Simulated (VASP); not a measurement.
# Ca3GeN (Pm-3m) in VASP: a series of runs

Runs on Ca3GeN. Level: r2SCAN. Tasks: single point.

Program: VASP 6.6.1. These are calculated values, not measurements. Logs are shortened: lines on timing, memory, paths and dates and some standing lists are left out, and cuts for length are marked.

## 1. The cell of the first run

It takes space group Pm-3m (No. 221, cubic). Conventional cell: a = 4.627 Å, b = 4.627 Å, c = 4.627 Å, α = 90.00°, β = 90.00°, γ = 90.00°. Ca (site symmetry 4/mmm) has 2 N at 2.31 Å within 3.1 Å. Ge (site symmetry m-3m) has 12 Ca at 3.27 Å and 8 N at 4.01 Å within 4.3 Å. Within 3.1 Å of N (site symmetry m-3m) lie 6 Ca at 2.31 Å.

## 2. Single point, r2SCAN

Contents of POSCAR:

```
Ca3GeN
1.0
    4.6268968230      0.0000000000      0.0000000000
    0.0000000000      4.6268968230      0.0000000000
    0.0000000000      0.0000000000      4.6268968230
Ca Ge N
3 1 1
Direct
    0.0000000000      0.5000000000      0.5000000000
    0.5000000000      0.0000000000      0.5000000000
    0.5000000000      0.5000000000      0.0000000000
    0.0000000000      0.0000000000      0.0000000000
    0.5000000000      0.5000000000      0.5000000000
```

Contents of INCAR.step1:

```
ALGO = Normal ; EDIFF = 1E-4
ENCUT = 520 ; GGA = PE
ISMEAR = -1 ; LASPH = T
LCHARG = F ; LREAL = F
LWAVE = T ; NBANDS = 32
NELM = 60 ; PREC = Accurate
SIGMA = 0.1
```

Contents of INCAR.step2:

```
ALGO = Normal ; EDIFF = 1E-6
ENCUT = 520 ; ISIF = 2
ISMEAR = -1 ; ISTART = 1
LASPH = T ; LCHARG = F
LMIXTAU = T ; LREAL = F
LWAVE = F ; METAGGA = R2SCAN
NBANDS = 32 ; NELM = 60
PREC = Accurate ; SIGMA = 0.1
```

Contents of KPOINTS:

```
k-points
0
Gamma
  5 5 5
```

Potentials or basis: VASP PAW PBE potentials, release 64 (Ca_sv, Ge_d, N).

Command:

```
cat potpaw_PBE.64/Ca_sv/POTCAR potpaw_PBE.64/Ge_d/POTCAR potpaw_PBE.64/N/POTCAR > POTCAR
cp INCAR.step1 INCAR
mpirun -np 1 vasp_std > vasp.out
cp INCAR.step2 INCAR
mpirun -np 1 vasp_std > vasp.out
```

OUTCAR:

```text
EDIFF = 1E-6
   ENCUT = 520
   ISIF = 2
   ISMEAR = -1
   ISTART = 1
   LASPH = T
   LREAL = F
   METAGGA = R2SCAN
   NELM = 60
   PREC = Accurate

 ion  position               nearest neighbor table
   1  0.000  0.500  0.500-   5 2.31   5 2.31
   2  0.500  0.000  0.500-   5 2.31   5 2.31
   3  0.500  0.500  0.000-   5 2.31   5 2.31
   4  0.000  0.000  0.000-
   5  0.500  0.500  0.500-   1 2.31   2 2.31   3 2.31   3 2.31   2 2.31   1 2.31

  LATTYP: Found a simple cubic cell.
 ALAT       =     4.6268968230

  Lattice vectors:

 A1 = (   4.6268968230,   0.0000000000,   0.0000000000)
 A2 = (   0.0000000000,   4.6268968230,   0.0000000000)
 A3 = (   0.0000000000,   0.0000000000,   4.6268968230)

Analysis of symmetry for initial positions (statically):
=====================================================================
 Subroutine PRICEL returns:
 Original cell was already a primitive cell.

 Routine SETGRP: Setting up the symmetry group for a
 simple cubic supercell.

 Subroutine GETGRP returns: Found 48 space group operations
 (whereof 48 operations were pure point group operations)
 out of a pool of 48 trial point group operations.

The static configuration has the point symmetry O_h .

Analysis of symmetry for dynamics (positions and initial velocities):
=====================================================================
 Subroutine PRICEL returns:
 Original cell was already a primitive cell.

 Routine SETGRP: Setting up the symmetry group for a
 simple cubic supercell.

 Subroutine GETGRP returns: Found 48 space group operations
 (whereof 48 operations were pure point group operations)
 out of a pool of 48 trial point group operations.

The dynamic configuration has the point symmetry O_h .

 Subroutine INISYM returns: Found 48 space group operations
 (whereof 48 operations are pure point group operations),
 and found     1 'primitive' translations

----------------------------------------------------------------------------------------

                                     Primitive cell

  volume of cell :      99.0534

  direct lattice vectors                    reciprocal lattice vectors
     4.626896823  0.000000000  0.000000000     0.216127577  0.000000000  0.000000000
     0.000000000  4.626896823  0.000000000     0.000000000  0.216127577  0.000000000
     0.000000000  0.000000000  4.626896823     0.000000000  0.000000000  0.216127577

  length of vectors
     4.626896823  4.626896823  4.626896823     0.216127577  0.216127577  0.216127577

  position of ions in fractional coordinates (direct lattice)
     0.000000000  0.500000000  0.500000000
     0.500000000  0.000000000  0.500000000
     0.500000000  0.500000000  0.000000000
     0.000000000  0.000000000  0.000000000
     0.500000000  0.500000000  0.500000000

  ion indices of the primitive-cell ions
   primitive index   ion index
                 1           1
                 2           2
                 3           3
                 4           4
                 5           5

----------------------------------------------------------------------------------------

 KPOINTS: k-points

Automatic generation of k-mesh.
 Grid dimensions read from file:
 generate k-points for:    5    5    5

 Generating k-lattice:

  Cartesian coordinates                     Fractional coordinates (reciprocal lattice)
     0.043225515  0.000000000  0.000000000     0.200000000  0.000000000  0.000000000
     0.000000000  0.043225515  0.000000000     0.000000000  0.200000000  0.000000000
     0.000000000  0.000000000  0.043225515     0.000000000  0.000000000  0.200000000

  Length of vectors
     0.043225515  0.043225515  0.043225515

  Shift w.r.t. Gamma in fractional coordinates (k-lattice)
     0.000000000  0.000000000  0.000000000

 Subroutine IBZKPT returns following result:
 ===========================================

 Found     10 irreducible k-points:

 Following reciprocal coordinates:
            Coordinates               Weight
  0.000000  0.000000  0.000000      1.000000
  0.200000  0.000000  0.000000      6.000000
  0.400000  0.000000  0.000000      6.000000
  0.200000  0.200000  0.000000     12.000000
  0.400000  0.200000  0.000000     24.000000
  0.400000  0.400000  0.000000     12.000000
  0.200000  0.200000  0.200000      8.000000
  0.400000  0.200000  0.200000     24.000000
  0.400000  0.400000  0.200000     24.000000
  0.400000  0.400000  0.400000      8.000000
   k-points           NKPTS =     10   k-points in BZ     NKDIM =     10   number of bands    NBANDS=     32
   number of dos      NEDOS =    301   number of ions     NIONS =      5
   total plane-waves  NPLWV =  46656
   dimension x,y,z NGX =    36 NGY =   36 NGZ =   36
   dimension x,y,z NGXF=    72 NGYF=   72 NGZF=   72
   ions per type =               3   1   1
   NGX,Y,Z   is equivalent  to a cutoff of  12.93, 12.93, 12.93 a.u.
   NGXF,Y,Z  is equivalent  to a cutoff of  25.87, 25.87, 25.87 a.u.
 SYSTEM =  unknown system
   PREC   = accura    normal or accurate (medium, high low for compatibility)
   ISTART =      1    job   : 0-new  1-cont  2-samecut
   ICHARG =      0    charge: 1-file 2-atom 10-const
   ISPIN  =      1    spin polarized calculation?
   LNONCOLLINEAR =      F non collinear calculations
   LSORBIT =      F    spin-orbit coupling
   LASPH  =      T    aspherical Exc in radial PAW
   ENCUT  =  520.0 eV  38.22 Ry    6.18 a.u.   8.60  8.60  8.60*2*pi/ulx,y,z
   NELM   =     60;   NELMIN=  2; NELMDL=  0     # of ELM steps
   EDIFF  = 0.1E-05   stopping-criterion for ELM
   LREAL  =      F    real-space projection
   EDIFFG = 0.1E-04   stopping-criterion for IOM
   NSW    =      0    number of steps for IOM
   IBRION =     -1    ionic relax: 0-MD 1-quasi-New 2-CG
   NFREE  =      0    steps in history (QN), initial steepest desc. (CG)
   ISIF   =      2    stress and relaxation
   ISYM   =      2    0-nonsym 1-usesym 2-fastsym
   POTIM  = 0.5000    time-step for ionic-motion
   TEBEG  =    0.0;   TEEND  =   0.0 temperature during run
   PSTRESS=    0.0 pullay stress
   NELECT =      49.0000    total number of electrons
   NUPDOWN=      -1.0000    fix difference up-down
   EMIN   =  10.00;   EMAX   =-10.00  energy-range for DOS
   EFERMI =   0.00;   METHOD = LEGACY
   ISMEAR =    -1;   SIGMA  =   0.10  broadening in eV -4-tet -1-fermi 0-gaus
   EFERMI_NEDOS =   21; number of points for ismear=-14 and -15
   IALGO  =     38    algorithm
   IMIX   =      4    mixing-type and parameters
     AMIX     =   0.40;   BMIX     =  1.00
     AMIX_MAG =   1.60;   BMIX_MAG =  1.00
  volume/ion in A,a.u.               =      19.81       133.69
  Fermi-wavevector in a.u.,A,eV,Ry     =   1.294743  2.446710 22.808269  1.676360
  Thomas-Fermi vector in A             =   2.426307
   LORBIT       =      0    0 simple, 1 ext, 2 COOP (PROOUT), +10 PAW based schemes
   METAGGA = R2SCAN    functional components
   LHFCALC =     F    Hartree Fock is set to
   AEXX    =    0.0000 exact exchange contribution
   IVDW    =     0    specifies the selected vdW correction
   LEPSILON=     F    determine dielectric tensor
   LRPA    =     F    only Hartree local field effects (RPA)
 non-spin polarized calculation
  energy-cutoff  :      520.00
  volume of cell :       99.05
 maximum number of plane-waves:      2721
 NGX is ok and might be reduce to    36
   NGX = 17   NGY = 17   NGZ = 17

 number of electron      49.0000010 magnetization

 Free energy of the ion-electron system (eV)
  ---------------------------------------------------
  ext. energy  EPLUGINS =         0.00000000
  ---------------------------------------------------
  free energy    TOTEN  =       -48.19773306 eV

  energy without entropy =      -48.09812081  energy(sigma->0) =      -48.14792694

 E-fermi :   3.5868     XC(G=0): -10.6238

 val. band max:        3.5834397042   @ k =   0.4000   0.2000   0.0000
 cond. band min:       3.5984221564   @ k =   0.2000   0.2000   0.0000
 fundamental gap:      0.0149824522
 Fermi energy:         3.5868251126

 k-point     1 :       0.0000    0.0000    0.0000
  band No.  band energies     occupation
      1     -37.4972      2.00000
      2     -37.3543      2.00000
      3     -37.3543      2.00000
      4     -19.9792      2.00000
      5     -19.9792      2.00000
      6     -19.9792      2.00000
[... 24 lines left out ...]
     31       7.4819      0.00000
     32       9.4024      0.00000

 k-point     2 :       0.2000    0.0000    0.0000
  band No.  band energies     occupation
      1     -37.4851      2.00000
      2     -37.3660      2.00000
      3     -37.3541      2.00000
      4     -19.9802      2.00000
      5     -19.9802      2.00000
      6     -19.9792      2.00000
[... 24 lines left out ...]
     31       8.5194      0.00000
     32       9.0477      0.00000

 k-point     3 :       0.4000    0.0000    0.0000
  band No.  band energies     occupation
      1     -37.4571      2.00000
      2     -37.3934      2.00000
      3     -37.3538      2.00000
      4     -19.9819      2.00000
      5     -19.9819      2.00000
      6     -19.9792      2.00000
[... 24 lines left out ...]
     31       8.6455      0.00000
     32       8.6455      0.00000

 k-point     4 :       0.2000    0.2000    0.0000
  band No.  band energies     occupation
      1     -37.4739      2.00000
      2     -37.3703      2.00000
      3     -37.3604      2.00000
      4     -19.9807      2.00000
      5     -19.9803      2.00000
      6     -19.9801      2.00000
[... 24 lines left out ...]
     31       9.0883      0.00000
     32       9.1917      0.00000

 k-point     5 :       0.4000    0.2000    0.0000
  band No.  band energies     occupation
      1     -37.4476      2.00000
      2     -37.3934      2.00000
      3     -37.3626      2.00000
      4     -19.9818      2.00000
      5     -19.9813      2.00000
      6     -19.9801      2.00000
[... 24 lines left out ...]
     31       9.1504      0.00000
     32       9.3905      0.00000

 k-point     6 :       0.4000    0.4000    0.0000
  band No.  band energies     occupation
      1     -37.4242      2.00000
      2     -37.3960      2.00000
      3     -37.3822      2.00000
      4     -19.9817      2.00000
      5     -19.9816      2.00000
      6     -19.9802      2.00000
[... 24 lines left out ...]
     31       8.9907      0.00000
     32       9.4448      0.00000

 k-point     7 :       0.2000    0.2000    0.2000
  band No.  band energies     occupation
      1     -37.4637      2.00000
      2     -37.3701      2.00000
      3     -37.3701      2.00000
      4     -19.9807      2.00000
      5     -19.9806      2.00000
      6     -19.9806      2.00000
[... 24 lines left out ...]
     31       8.3576      0.00000
     32       9.5825      0.00000

 k-point     8 :       0.4000    0.2000    0.2000
  band No.  band energies     occupation
      1     -37.4396      2.00000
      2     -37.3934      2.00000
      3     -37.3698      2.00000
      4     -19.9812      2.00000
      5     -19.9811      2.00000
      6     -19.9805      2.00000
[... 24 lines left out ...]
     31       8.5697      0.00000
     32       9.4224      0.00000

 k-point     9 :       0.4000    0.4000    0.2000
  band No.  band energies     occupation
      1     -37.4199      2.00000
      2     -37.3958      2.00000
      3     -37.3858      2.00000
      4     -19.9810      2.00000
      5     -19.9810      2.00000
      6     -19.9801      2.00000
[... 24 lines left out ...]
     31       9.0349      0.00000
     32       9.0989      0.00000

 k-point    10 :       0.4000    0.4000    0.4000
  band No.  band energies     occupation
      1     -37.4091      2.00000
      2     -37.3954      2.00000
      3     -37.3954      2.00000
      4     -19.9800      2.00000
      5     -19.9799      2.00000
      6     -19.9799      2.00000
[... 24 lines left out ...]
     31       8.6670      0.00000
     32       9.0249      0.00000

------------------------ aborting loop because EDIFF is reached ----------------------------------------

  FORCE on cell =-STRESS in cart. coord.  units (eV):
  Direction    XX          YY          ZZ          XY          YZ          ZX
  --------------------------------------------------------------------------------------
  -------------------------------------------------------------------------------------
  Total        5.3294617      5.3294617      5.3294617      0.0000000      0.0000000      0.0000000
  in kB       86.2034175     86.2034175     86.2034175      0.0000000      0.0000000      0.0000000
  external PRESSURE =      86.2034175 kB  Pullay stress =       0.0000000 kB

 VOLUME and BASIS-vectors are now :
 -----------------------------------------------------------------------------
  energy-cutoff  :      520.00
  volume of cell :       99.05
      direct lattice vectors                 reciprocal lattice vectors
     4.626896823  0.000000000  0.000000000     0.216127577  0.000000000  0.000000000
     0.000000000  4.626896823  0.000000000     0.000000000  0.216127577  0.000000000
     0.000000000  0.000000000  4.626896823     0.000000000  0.000000000  0.216127577

 POSITION                                       TOTAL-FORCE (eV/Angst)
 -----------------------------------------------------------------------------------
      0.00000      2.31345      2.31345         0.000000      0.000000      0.000000
      2.31345      0.00000      2.31345         0.000000      0.000000      0.000000
      2.31345      2.31345      0.00000         0.000000      0.000000      0.000000
      0.00000      0.00000      0.00000         0.000000      0.000000      0.000000
      2.31345      2.31345      2.31345         0.000000      0.000000      0.000000
 -----------------------------------------------------------------------------------
    total drift:                                0.000000      0.000000      0.000000

  FREE ENERGIE OF THE ION-ELECTRON SYSTEM (eV)
  ---------------------------------------------------
  free  energy   TOTEN  =       -48.1977330600 eV

  energy  without entropy=      -48.0981208127  energy(sigma->0) =      -48.14792694
```

Wall time 86 s (1 thread of AMD EPYC 9R45 (Zen 5), shared host); peak memory 0.2 GiB.

Results:

| Property | Result |
| --- | --- |
| Free energy | -48.1977 eV |
| Pressure | 8.6 GPa |
| Band gap on the k mesh | zero (an odd number of electrons rules out a gap without spin polarisation) |

Levels at points of the mesh, in eV from the Fermi level:
```tsv
k point	band 21	band 22	band 23	band 24	band 25	band 26	band 27	band 28	band 29	band 30
(0.00, 0.00, 0.00)	-0.53	-0.53	1.24	1.24	1.24	1.47	1.47	2.58	2.58	2.58
```

Caveat: the cell stands under pressure; the PAW data sets were made with another functional, which shifts forces and pressure a little.

## 3. Single point, r2SCAN

This run uses another cell than the first one, of 20.38 Å³/atom.

Edit POSCAR of step 2 so:

```diff
@@ -2,5 +2,5 @@
 1.0
-    4.6268968230      0.0000000000      0.0000000000
-    0.0000000000      4.6268968230      0.0000000000
-    0.0000000000      0.0000000000      4.6268968230
+    4.6711760380      0.0000000000      0.0000000000
+    0.0000000000      4.6711760380      0.0000000000
+    0.0000000000      0.0000000000      4.6711760380
 Ca Ge N
```

Contents of INCAR.step1:

```
SYSTEM = Ca3GeN
ALGO = Normal ; EDIFF = 1E-4
ENCUT = 520 ; GGA = PE
ISMEAR = -1 ; LASPH = .TRUE.
LCHARG = .FALSE. ; LREAL = .FALSE.
LWAVE = .TRUE. ; NBANDS = 32
NELM = 60 ; PREC = Accurate
SIGMA = 0.1
```

Contents of INCAR.step2:

```
SYSTEM = Ca3GeN
ALGO = Normal ; EDIFF = 1E-6
ENCUT = 520 ; ISIF = 2
ISMEAR = -1 ; ISTART = 1
LASPH = .TRUE. ; LCHARG = .FALSE.
LMIXTAU = .TRUE. ; LREAL = .FALSE.
LWAVE = .FALSE. ; METAGGA = R2SCAN
NBANDS = 32 ; NELM = 60
PREC = Accurate ; SIGMA = 0.1
```

Contents of KPOINTS:

```
k-points
0
G
  5 5 5
  0 0 0
```

Potentials or basis: VASP PAW PBE potentials, release 64 (Ca_sv, Ge_d, N).

Command:

```
cat potpaw_PBE.64/Ca_sv/POTCAR potpaw_PBE.64/Ge_d/POTCAR potpaw_PBE.64/N/POTCAR > POTCAR
cp INCAR.step1 INCAR
mpirun -np 1 vasp_std > vasp.out
cp INCAR.step2 INCAR
mpirun -np 1 vasp_std > vasp.out
```

Run time: 86 s. Hardware: 1 thread of AMD EPYC 9R45 (Zen 5), shared host; peak memory 0.2 GiB.

The run converged. Its results:

```
Free energy            : -48.3306 eV
Pressure               : 6.1 GPa
Band gap on the k mesh : zero (an odd number of electrons rules out a gap without spin polarisation)
```

Levels at points of the mesh, in eV from the Fermi level:
| k point | band 21 | band 22 | band 23 | band 24 | band 25 | band 26 | band 27 | band 28 | band 29 | band 30 |
| --- | --- | --- | --- | --- | --- | --- | --- | --- | --- | --- |
| (0.00, 0.00, 0.00) | -0.58 | -0.58 | 1.19 | 1.19 | 1.19 | 1.47 | 1.47 | 2.58 | 2.58 | 2.58 |

Caveat: the cell stands under pressure; the PAW data sets were made with another functional, which shifts forces and pressure a little.

## 4. Single point, r2SCAN

This run uses another cell than the first one, of 20.96 Å³/atom.

Edit POSCAR of step 3 so:

```diff
@@ -2,5 +2,5 @@
 1.0
-    4.6711760380      0.0000000000      0.0000000000
-    0.0000000000      4.6711760380      0.0000000000
-    0.0000000000      0.0000000000      4.6711760380
+    4.7146313338      0.0000000000      0.0000000000
+    0.0000000000      4.7146313338      0.0000000000
+    0.0000000000      0.0000000000      4.7146313338
 Ca Ge N
```

Contents of INCAR.step1:

```
SYSTEM = Ca3GeN
PREC     = Accurate       ! precision mode
ENCUT    = 520            ! plane-wave cutoff, eV
ISMEAR   = -1             ! smearing method
SIGMA    = 0.1            ! smearing width, eV
LREAL    = .False.        ! projectors in reciprocal space
LASPH    = .True.         ! aspherical terms in the spheres
NELM     = 100            ! most SCF steps
NBANDS   = 32             ! bands
GGA      = PE             ! functional
ALGO     = Normal         ! electronic algorithm
EDIFF    = 1E-4           ! SCF threshold, eV
LWAVE    = .True.         ! write WAVECAR
LCHARG   = .False.        ! write CHGCAR
```

Contents of INCAR.step2:

```
SYSTEM = Ca3GeN
PREC     = Accurate       ! precision mode
ENCUT    = 520            ! plane-wave cutoff, eV
EDIFF    = 1E-7           ! SCF threshold, eV
ISMEAR   = -1             ! smearing method
SIGMA    = 0.1            ! smearing width, eV
LREAL    = .False.        ! projectors in reciprocal space
LASPH    = .True.         ! aspherical terms in the spheres
NELM     = 100            ! most SCF steps
ALGO     = Normal         ! electronic algorithm
ISIF     = 2              ! what is computed and relaxed
LWAVE    = .False.        ! write WAVECAR
LCHARG   = .False.        ! write CHGCAR
METAGGA  = R2SCAN         ! meta-GGA
LMIXTAU  = .True.       
NBANDS   = 32             ! bands
ISTART   = 1
```

Contents of KPOINTS:

```
Automatic mesh
0
Gamma
  5 5 5
  0 0 0
```

Command:

```
cat potpaw_PBE.64/Ca_sv/POTCAR potpaw_PBE.64/Ge_d/POTCAR potpaw_PBE.64/N/POTCAR > POTCAR
cp INCAR.step1 INCAR
mpirun -np 1 vasp_std > vasp.out
cp INCAR.step2 INCAR
mpirun -np 1 vasp_std > vasp.out
```

Wall time 86 s (1 thread of AMD EPYC 9R45 (Zen 5), shared host); peak memory 0.19 GiB.

Results (log left out):

* Free energy: -48.4209 eV
* Pressure: 3.9 GPa
* Band gap on the k mesh: zero (an odd number of electrons rules out a gap without spin polarisation)

Levels at points of the mesh, in eV from the Fermi level:
```tsv
k point	band 21	band 22	band 23	band 24	band 25	band 26	band 27	band 28
(0.00, 0.00, 0.00)	-0.63	-0.63	1.14	1.14	1.14	1.46	1.46	2.58
```

Caveat: the cell stands under pressure; the PAW data sets were made with another functional, which shifts forces and pressure a little.

(Part 1 of 2 ends here.)
